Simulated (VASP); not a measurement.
# Lattice of Re2C across functionals and dispersion corrections, part 3 of 3

How much does the cell of Re2C depend on the functional? The start is a computed cell from the Materials Project.

VASP 6.6.1, plane waves and PAW; the level of theory is named at each step.

Still holding for the runs below: The k-mesh is coarse for a metal.

So far. Step 4 (Relaxation with r2SCAN): It ends at 11.56 Å³/atom, -0.4 % from the start, with 0.03 GPa left. The conventional cell has a = 2.851 and c = 9.859 Å. Step 5 (Relaxation with r2SCAN + rVV10): It ends at 11.53 Å³/atom, -0.7 % from the start, with 0.01 GPa left. The conventional cell has a = 2.847 and c = 9.853 Å. Against plain r2SCAN, the dispersion term moves a by -0.1 % and c by -0.1 %.

## (6) Relaxation with BLYP + D3(BJ)

This step: BLYP with D3(BJ); plane waves and PAW (Re, C) (VASP 6.6.1).

BLYP comes from molecular chemistry and underbinds dense solids. A dispersion term adds the long-range attraction that semilocal functionals lack. D3 with Becke-Johnson damping keeps a finite attraction at short range.

Contents of INCAR:

```
SYSTEM = Re2C
PREC = Accurate
ENCUT = 560
EDIFF = 1E-06
NELM = 100
ISMEAR = -1
SIGMA = 0.05
LREAL = .FALSE.
ALGO = Normal
GGA = B5
ALDAX = 1
AGGAX = 1
AGGAC = 1
ALDAC = 0
IVDW = 12
VDW_S6 = 1
VDW_S8 = 2.6996
VDW_A1 = 0.4298
VDW_A2 = 4.2359
NBANDS = 24
LASPH = .TRUE.
LORBIT = 11
LWAVE = .FALSE.
LCHARG = .FALSE.
KPAR = 4
IBRION = 2
NSW = 60
ISIF = 3
EDIFFG = -0.01
```

Contents of POSCAR:

```
Re2C
1.0
    2.8557741595      0.0000000000      0.0000000000
   -1.4278870797      2.4731729696      0.0000000000
    0.0000000000      0.0000000000      9.8628597200
Re C
4 2
Direct
    0.3333333300      0.6666666700      0.6083498100
    0.6666666700      0.3333333300      0.1083498100
    0.6666666700      0.3333333300      0.3916501900
    0.3333333300      0.6666666700      0.8916501900
    0.3333333300      0.6666666700      0.2500000000
    0.6666666700      0.3333333300      0.7500000000
```

Contents of KPOINTS:

```
Automatic mesh
0
Gamma
9 9 3
0 0 0
```

Potentials, in the order of the species: Re and C (PBE family, release 64).

The run is started by

```
$ mpirun -np 4 vasp_std
```

The log of the run:

```text
[banner, memory and clock lines left out]
running    4 mpi-ranks, on    1 nodes
[...]
[... a notice as in an earlier step ...]

 LDA part: xc-table for (Slater(with rela. corr.)+VWN5), standard interpolation
 POSCAR, INCAR and KPOINTS ok, starting setup
[...]
entering main loop
       N       E                     dE             d eps       ncg     rms          rms(c)
DAV:   1     0.276326276442E+03    0.27633E+03   -0.16705E+04  2160   0.193E+03
DAV:   2    -0.224532326526E+02   -0.29878E+03   -0.27838E+03  2216   0.767E+02
DAV:   3    -0.621474404230E+02   -0.39694E+02   -0.37313E+02  2168   0.386E+02
DAV:   4    -0.666769978158E+02   -0.45296E+01   -0.43669E+01  2016   0.100E+02
[...]
DAV:  13    -0.597689370857E+02    0.11266E-03   -0.42673E-04  2288   0.201E-01    0.662E-02
DAV:  14    -0.597689345319E+02    0.25538E-05   -0.65928E-05  2032   0.753E-02    0.106E-02
DAV:  15    -0.597689342701E+02    0.26188E-06   -0.31755E-06  1264   0.395E-02
   1 F= -.66956197E+02 E0= -.66946723E+02  d E =-.669562E+02
[... from here on, the cycles between the ionic steps are left out ...]
   2 F= -.66878859E+02 E0= -.66869684E+02  d E =0.773376E-01
   3 F= -.66964361E+02 E0= -.66954989E+02  d E =-.816463E-02
   4 F= -.66964363E+02 E0= -.66954989E+02  d E =-.816656E-02
   5 F= -.66964359E+02 E0= -.66954983E+02  d E =-.816197E-02
   6 F= -.66964265E+02 E0= -.66954966E+02  d E =0.934662E-04
   7 F= -.66964460E+02 E0= -.66955117E+02  d E =-.101864E-03
[...]
reached required accuracy - stopping structural energy minimisation
```

Run time: 2.6 min. Hardware: 4 MPI ranks of Intel Xeon Platinum 8259CL at 2.50GHz (Skylake/Cascade Lake), shared host; peak memory 0.95 GiB; 8.4 min of CPU time.

Parts of OUTCAR (step 6):

```text
 Edisp (eV)   -7.13230

 Edisp (eV)   -7.12793

  Total       0.05660     0.05660     0.05429     0.00000    -0.00000     0.00000
  in kB       1.29154     1.29154     1.23865     0.00000    -0.00000     0.00000
  external pressure =        1.27 kB  Pullay stress =        0.00 kB

 POSITION                                       TOTAL-FORCE (eV/Angst)
 -----------------------------------------------------------------------------------
     -0.00000      1.65238      6.01824        -0.000000      0.000000     -0.005608
      1.43101      0.82619      1.06898        -0.000000     -0.000000     -0.005608
      1.43101      0.82619      3.88029         0.000000      0.000000      0.005608
     -0.00000      1.65238      8.82955         0.000000      0.000000      0.005608
     -0.00000      1.65238      2.47463         0.000000     -0.000000     -0.000000
      1.43101      0.82619      7.42389        -0.000000      0.000000     -0.000000
 -----------------------------------------------------------------------------------
    total drift:                               -0.000001      0.000001     -0.000000

  FREE ENERGIE OF THE ION-ELECTRON SYSTEM (eV)
  ---------------------------------------------------
  free  energy   TOTEN  =       -66.9644604434 eV

  energy  without entropy=      -66.9457745529  energy(sigma->0) =      -66.95511750

[... 2 parts as in an earlier step ...]

[... 2 further parts left out ...]
[key lines of the parts left out:]
E-fermi :   9.1973
```

Dispersion corrections of this kind ignore metallic screening and tend to overbind metals.

It ends at 11.70 Å³/atom, +0.8 % from the start, with 0.13 GPa left. The conventional cell has a = 2.862 and c = 9.899 Å.

## (7) Relaxation with optB86b-vdW

This step: optB86b-vdW; plane waves and PAW (Re, C) (VASP 6.6.1).

optB86b-vdW pairs nonlocal correlation with a less repulsive exchange of B86b form.

Contents of INCAR:

```
SYSTEM = Re2C
PREC = Accurate
ENCUT = 560
EDIFF = 1E-06
NELM = 100
ISMEAR = -1
SIGMA = 0.05
LREAL = .FALSE.
ALGO = Normal
GGA = MK
AGGAC = 0
LUSE_VDW = .TRUE.
PARAM1 = 0.1234
PARAM2 = 1
LASPH = .TRUE.
NBANDS = 24
LORBIT = 11
LWAVE = .FALSE.
LCHARG = .FALSE.
KPAR = 4
IBRION = 2
NSW = 60
ISIF = 3
EDIFFG = -0.01
```

POSCAR is that of step 6.

KPOINTS is that of step 6.

The run is started by

```
$ mpirun -np 4 vasp_std
```

The log of the run:

```text
[banner, memory and clock lines left out]
running    4 mpi-ranks, on    1 nodes
[...]
[... a notice as in an earlier step ...]

 [... a notice as in an earlier step ...]

 LDA part: xc-table for (Slater+PW92), standard interpolation
 POSCAR, INCAR and KPOINTS ok, starting setup
[...]
entering main loop
       N       E                     dE             d eps       ncg     rms          rms(c)
DAV:   1     0.276910164962E+03    0.27691E+03   -0.16650E+04  2160   0.193E+03
DAV:   2    -0.203823640702E+02   -0.29729E+03   -0.27705E+03  2208   0.764E+02
DAV:   3    -0.593386180990E+02   -0.38956E+02   -0.36648E+02  2152   0.385E+02
DAV:   4    -0.638798997951E+02   -0.45413E+01   -0.42668E+01  2000   0.961E+01
[...]
DAV:  14    -0.576159967055E+02    0.11184E-04   -0.14411E-04  2232   0.108E-01    0.889E-03
DAV:  15    -0.576159950042E+02    0.17013E-05   -0.34943E-06  1280   0.427E-02    0.158E-02
DAV:  16    -0.576159950334E+02   -0.29186E-07   -0.23455E-06  1280   0.306E-02
   1 F= -.57615995E+02 E0= -.57606385E+02  d E =-.576160E+02
[... from here on, the cycles between the ionic steps are left out ...]
   2 F= -.57598849E+02 E0= -.57589744E+02  d E =0.171460E-01
   3 F= -.57618841E+02 E0= -.57609388E+02  d E =-.284567E-02
   4 F= -.57618415E+02 E0= -.57609102E+02  d E =0.425874E-03
   5 F= -.57619064E+02 E0= -.57609662E+02  d E =-.223679E-03
[...]
reached required accuracy - stopping structural energy minimisation
```

Run time: 8.6 min. Hardware: 4 MPI ranks; peak memory 1.9 GiB; 27 min of CPU time.

Parts of OUTCAR (step 7):

```text
  Total       -0.0062354     -0.0062354      0.0200837     -0.0000000      0.0000000      0.0000000
  in kB       -0.1430677     -0.1430677      0.4608061     -0.0000000      0.0000000      0.0000000
  external PRESSURE =       0.0582236 kB  Pullay stress =       0.0000000 kB

 POSITION                                       TOTAL-FORCE (eV/Angst)
 -----------------------------------------------------------------------------------
     -0.00000      1.64837      6.01437         0.000000      0.000000      0.005893
      1.42753      0.82418      1.06846         0.000000      0.000000      0.005893
      1.42753      0.82418      3.87745        -0.000000     -0.000000     -0.005893
     -0.00000      1.64837      8.82336         0.000000     -0.000000     -0.005893
     -0.00000      1.64837      2.47295        -0.000000     -0.000000      0.000000
      1.42753      0.82418      7.41886         0.000000     -0.000000      0.000000
 -----------------------------------------------------------------------------------
    total drift:                               -0.000001      0.000001     -0.000000

  FREE ENERGIE OF THE ION-ELECTRON SYSTEM (eV)
  ---------------------------------------------------
  free  energy   TOTEN  =       -57.6190643822 eV

  energy  without entropy=      -57.6002590511  energy(sigma->0) =      -57.60966172

[... 2 parts as in an earlier step ...]

[... 2 further parts left out ...]
[key lines of the parts left out:]
E-fermi :   8.6585
```

It ends at 11.64 Å³/atom, +0.2 % from the start, with 0.01 GPa left. The conventional cell has a = 2.855 and c = 9.892 Å.

## (8) Relaxation with r2SCAN + D4

This step: r2SCAN with D4; plane waves and PAW (Re, C) (VASP 6.6.1).

D4 lets the coefficients depend on atomic charges too.

Changes to INCAR since step 7:

```diff
@@ -9,7 +9,8 @@
 ALGO = Normal
-GGA = MK
-AGGAC = 0
-LUSE_VDW = .TRUE.
-PARAM1 = 0.1234
-PARAM2 = 1
+METAGGA = R2SCAN
+IVDW = 13
+VDW_S6 = 1
+VDW_S8 = 0.6018749
+VDW_A1 = 0.51559235
+VDW_A2 = 5.77342911
 LASPH = .TRUE.
```

POSCAR is that of step 7.

KPOINTS is that of step 7.

The run is started by

```
$ mpirun -np 4 vasp_std
```

The log of the run:

```text
[... set-up lines as in an earlier step ...]
 entering main loop
       N       E                     dE             d eps       ncg     rms          rms(c)
[... 16 cycles as in an earlier step ...]
   1 F= -.23108977E+03 E0= -.23108013E+03  d E =-.231090E+03
[...]
2 F= -.23101707E+03 E0= -.23100799E+03  d E =0.726995E-01
[...]
3 F= -.23109766E+03 E0= -.23108814E+03  d E =-.788380E-02
[...]
4 F= -.23109700E+03 E0= -.23108774E+03  d E =0.653703E-03
[...]
5 F= -.23109808E+03 E0= -.23108866E+03  d E =-.426758E-03
[...]
reached required accuracy - stopping structural energy minimisation
```

Elapsed: 6.2 min, on 4 MPI ranks; peak memory 0.95 GiB.

Parts of OUTCAR (step 8):

```text
  Edisp (eV):   -1.07693

  Total      -0.00836    -0.00836     0.01449    -0.00000    -0.00000     0.00000
  in kB      -0.19390    -0.19390     0.33627    -0.00000    -0.00000     0.00000
  external pressure =       -0.02 kB  Pullay stress =        0.00 kB

 POSITION                                       TOTAL-FORCE (eV/Angst)
 -----------------------------------------------------------------------------------
     -0.00000      1.64305      5.98625         0.000000     -0.000000     -0.004159
      1.42293      0.82153      1.06336         0.000000      0.000000     -0.004159
      1.42293      0.82153      3.85953         0.000000      0.000000      0.004159
     -0.00000      1.64305      8.78242         0.000000     -0.000000      0.004159
     -0.00000      1.64305      2.46145        -0.000000      0.000000     -0.000000
      1.42293      0.82153      7.38434        -0.000000     -0.000000     -0.000000
 -----------------------------------------------------------------------------------
    total drift:                               -0.000001      0.000001     -0.000000

  FREE ENERGIE OF THE ION-ELECTRON SYSTEM (eV)
  ---------------------------------------------------
  free  energy   TOTEN  =      -231.0980823250 eV

  energy  without entropy=     -231.0792420572  energy(sigma->0) =     -231.08866219

[... 2 parts as in an earlier step ...]

[... 2 further parts left out ...]
[key lines of the parts left out:]
E-fermi :   8.7416
```

It ends at 11.51 Å³/atom, -0.9 % from the start, with 0.00 GPa left. The conventional cell has a = 2.846 and c = 9.846 Å. Against plain r2SCAN, the dispersion term moves a by -0.2 % and c by -0.1 %.

## (9) Relaxation with SCAN

This step: SCAN; plane waves and PAW (Re, C) (VASP 6.6.1).

SCAN adds the kinetic-energy density; it is numerically more delicate than r2SCAN.

Changes to INCAR since step 8:

```diff
@@ -9,8 +9,3 @@
 ALGO = Normal
-METAGGA = R2SCAN
-IVDW = 13
-VDW_S6 = 1
-VDW_S8 = 0.6018749
-VDW_A1 = 0.51559235
-VDW_A2 = 5.77342911
+METAGGA = SCAN
 LASPH = .TRUE.
```

POSCAR is that of step 8.

KPOINTS is that of step 8.

The run is started by

```
$ mpirun -np 4 vasp_std
```

The log of the run:

```text
[... set-up lines as in an earlier step ...]
 entering main loop
       N       E                     dE             d eps       ncg     rms          rms(c)
DAV:   1     0.999301982633E+02    0.99930E+02   -0.16298E+04  2024   0.196E+03
DAV:   2    -0.256415578042E+03   -0.35635E+03   -0.32915E+03  2176   0.850E+02
DAV:   3    -0.305327459283E+03   -0.48912E+02   -0.45163E+02  2120   0.438E+02
DAV:   4    -0.312060498522E+03   -0.67330E+01   -0.62353E+01  2040   0.114E+02
[...]
DAV:  15    -0.304570416643E+03    0.10201E-06   -0.18241E-05  1936   0.549E-02    0.313E-02
DAV:  16    -0.304570418006E+03   -0.13630E-05   -0.15256E-06  1224   0.359E-02    0.257E-03
DAV:  17    -0.304570418160E+03   -0.15465E-06   -0.95035E-07  1152   0.239E-02
   1 F= -.30457042E+03 E0= -.30456088E+03  d E =-.304570E+03
[... from here on, the cycles between the ionic steps are left out ...]
   2 F= -.30397093E+03 E0= -.30396275E+03  d E =0.599490E+00
   3 F= -.30462634E+03 E0= -.30461707E+03  d E =-.559237E-01
   4 F= -.30462642E+03 E0= -.30461716E+03  d E =-.560003E-01
   5 F= -.30462222E+03 E0= -.30461366E+03  d E =0.419606E-02
   6 F= -.30463033E+03 E0= -.30462139E+03  d E =-.390911E-02
   7 F= -.30463033E+03 E0= -.30462139E+03  d E =-.390818E-02
   8 F= -.30463031E+03 E0= -.30462137E+03  d E =0.211709E-04
   9 F= -.30463034E+03 E0= -.30462140E+03  d E =-.127714E-04
[...]
reached required accuracy - stopping structural energy minimisation
```

Elapsed: 8.6 min, on 4 MPI ranks; peak memory 0.95 GiB; 27 min of CPU time.

Parts of OUTCAR (step 9):

```text
  Total       -0.0012989     -0.0012989     -0.0302995     -0.0000000      0.0000000      0.0000000
  in kB       -0.0305759     -0.0305759     -0.7132597     -0.0000000      0.0000000      0.0000000
  external PRESSURE =      -0.2581372 kB  Pullay stress =       0.0000000 kB

 POSITION                                       TOTAL-FORCE (eV/Angst)
 -----------------------------------------------------------------------------------
     -0.00000      1.63591      5.94448        -0.000000      0.000000     -0.007046
      1.41674      0.81796      1.05013        -0.000000      0.000000     -0.007046
      1.41674      0.81796      3.84421         0.000000      0.000000      0.007046
     -0.00000      1.63591      8.73856         0.000000     -0.000000      0.007046
     -0.00000      1.63591      2.44717         0.000000      0.000000      0.000000
      1.41674      0.81796      7.34152        -0.000000     -0.000000      0.000000
 -----------------------------------------------------------------------------------
    total drift:                               -0.000001      0.000001     -0.000000

  FREE ENERGIE OF THE ION-ELECTRON SYSTEM (eV)
  ---------------------------------------------------
  free  energy   TOTEN  =      -304.6303394568 eV

  energy  without entropy=     -304.6124606420  energy(sigma->0) =     -304.62140005

[... 2 parts as in an earlier step ...]

[... 2 further parts left out ...]
[key lines of the parts left out:]
E-fermi :   8.8001
```

It ends at 11.34 Å³/atom, -2.3 % from the start, with -0.03 GPa left. The conventional cell has a = 2.833 and c = 9.789 Å.

## (10) The cells as a table

This step: relaxed cells at several levels; plane waves and PAW (VASP 6.6.1).

Derived from the runs above.

Lengths are those of the conventional cell; cost is the wall time of each run, as given at its step, times its ranks, without the set-up around it. Results by level, by row:

```tsv
level	volume (Å³/atom)	change from the start (%)	a (Å)	c (Å)	cost (core minutes)
LDA	11.36	-2.2	2.832	9.813	7.33
PBEsol	11.44	-1.5	2.838	9.838	6.13
r2SCAN	11.56	-0.4	2.851	9.859	11.3
r2SCAN + rVV10	11.53	-0.7	2.847	9.853	36.5
BLYP + D3(BJ)	11.7	0.8	2.862	9.899	10.6
optB86b-vdW	11.64	0.2	2.855	9.892	34.3
r2SCAN + D4	11.51	-0.9	2.846	9.846	24.6
SCAN	11.34	-2.3	2.833	9.789	34.3
```

## (11) What came out

| Item | Value |
| --- | --- |
| volume, LDA | 11.36 Å³/atom |
| volume, PBEsol | 11.44 Å³/atom |
| volume, r2SCAN | 11.56 Å³/atom |
| volume, r2SCAN + rVV10 | 11.53 Å³/atom |
| volume, BLYP + D3(BJ) | 11.70 Å³/atom |
| volume, optB86b-vdW | 11.64 Å³/atom |
| volume, r2SCAN + D4 | 11.51 Å³/atom |
| volume, SCAN | 11.34 Å³/atom |

In words: For Re2C the levels give volumes between 11.34 Å³/atom (SCAN) and 11.70 Å³/atom (BLYP + D3(BJ)), a spread of 3.2 %, while the cost of the finished runs spans a factor of 6.0. The costs hold the number of ionic steps as well as the price of the functional. Adding rVV10 to r2SCAN changes the volume by -0.3 % (a by -0.1 % and c by -0.1 %). Adding D4 to r2SCAN changes the volume by -0.5 % (a by -0.2 % and c by -0.1 %). Pairwise corrections of the D and TS kind ignore the screening in a metal, so they may overbind here. Within 0.02 Å all end in space group P6_3/mmc; the runs can't lower the symmetry of the start. The k-sampling is coarse for a metal, so the Fermi level, pressures and the shape of the cell carry errors. Spin-orbit coupling is left out. Each is a single relaxation on the plane waves of the start cell, so larger changes of volume carry a basis-set error that was not tested here. Zero-point and thermal expansion are not included.

[Lines on the potential files, build, host, timing and source positions are cut from VASP's logs without a mark.]

[Logs are printed without paths, hosts, clocks, repeated set-up lines and the standing remarks that a program may print on its own settings, such as how far it seeks lower states.]

[Hosts, paths, dates, database ids (printed as entryN), source tags and the programs' standing remarks are cut or masked in the printed files.]

[A measured line is paired with the nearest computed mode of its activity, which favours agreement.]

[In band tables of VASP the shares of atoms and orbitals are scaled to a sum of 1 inside the atoms' spheres.]
